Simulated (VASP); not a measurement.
A run of VASP 6.6.1 is set up as follows.

File INCAR:

```
PREC     = Accurate       # precision mode
ENCUT    = 520            # plane-wave cutoff, eV
EDIFF    = 1E-6           # SCF threshold, eV
ISMEAR   = -1             # smearing method
SIGMA    = 0.3            # smearing width, eV
LREAL    = F              # projectors in reciprocal space
LASPH    = T              # aspherical terms in the spheres
NELM     = 80             # most SCF steps
ALGO     = Normal         # electronic algorithm
ISIF     = 2              # what is computed and relaxed
LWAVE    = F              # write WAVECAR
LCHARG   = T              # write CHGCAR
GGA      = PS             # functional
LELF     = T              # ELF
LVHAR    = T            
NBANDS   = 28             # bands
```

Contents of KPOINTS:

```
Automatic mesh
0
Gamma
  5 5 5
```

File POSCAR:

```
KPbO3
1.0
    4.4741014492      0.0000000000      0.0000000000
    0.0000000000      4.4741014492      0.0000000000
    0.0000000000      0.0000000000      4.4741014492
K Pb O
1 1 3
Direct
    0.0000000000      0.0000000000      0.0000000000
    0.5000000000      0.5000000000      0.5000000000
    0.5000000000      0.5000000000      0.0000000000
    0.5000000000      0.0000000000      0.5000000000
    0.0000000000      0.5000000000      0.5000000000
```

Potentials or basis: VASP PAW PBE potentials, release 64 (K_sv, Pb_d, O).

Command:

```bash
$ cat potpaw_PBE.64/K_sv/POTCAR potpaw_PBE.64/Pb_d/POTCAR potpaw_PBE.64/O/POTCAR > POTCAR
$ mpirun -np 1 vasp_std > vasp.out
```

Problem. Predict the pressure.

Solution. -7.0 GPa.

Problem. Estimate the band gap on the k mesh.

Solution. None (metal or under the smearing width).

Caveat: the PAW data sets were made with another functional, which shifts forces and pressure a little; an odd number of electrons without spin polarisation forces a metal; a magnetic or distorted state may lie lower. The run has no spin-orbit coupling, so splittings on Pb are missing.

Time and hardware: the PBEsol single point behind this (5 atoms in its input) took 15 s on one MPI rank of Intel Xeon 6975P-C (Granite Rapids). The host was shared with other jobs, which can slow a run.
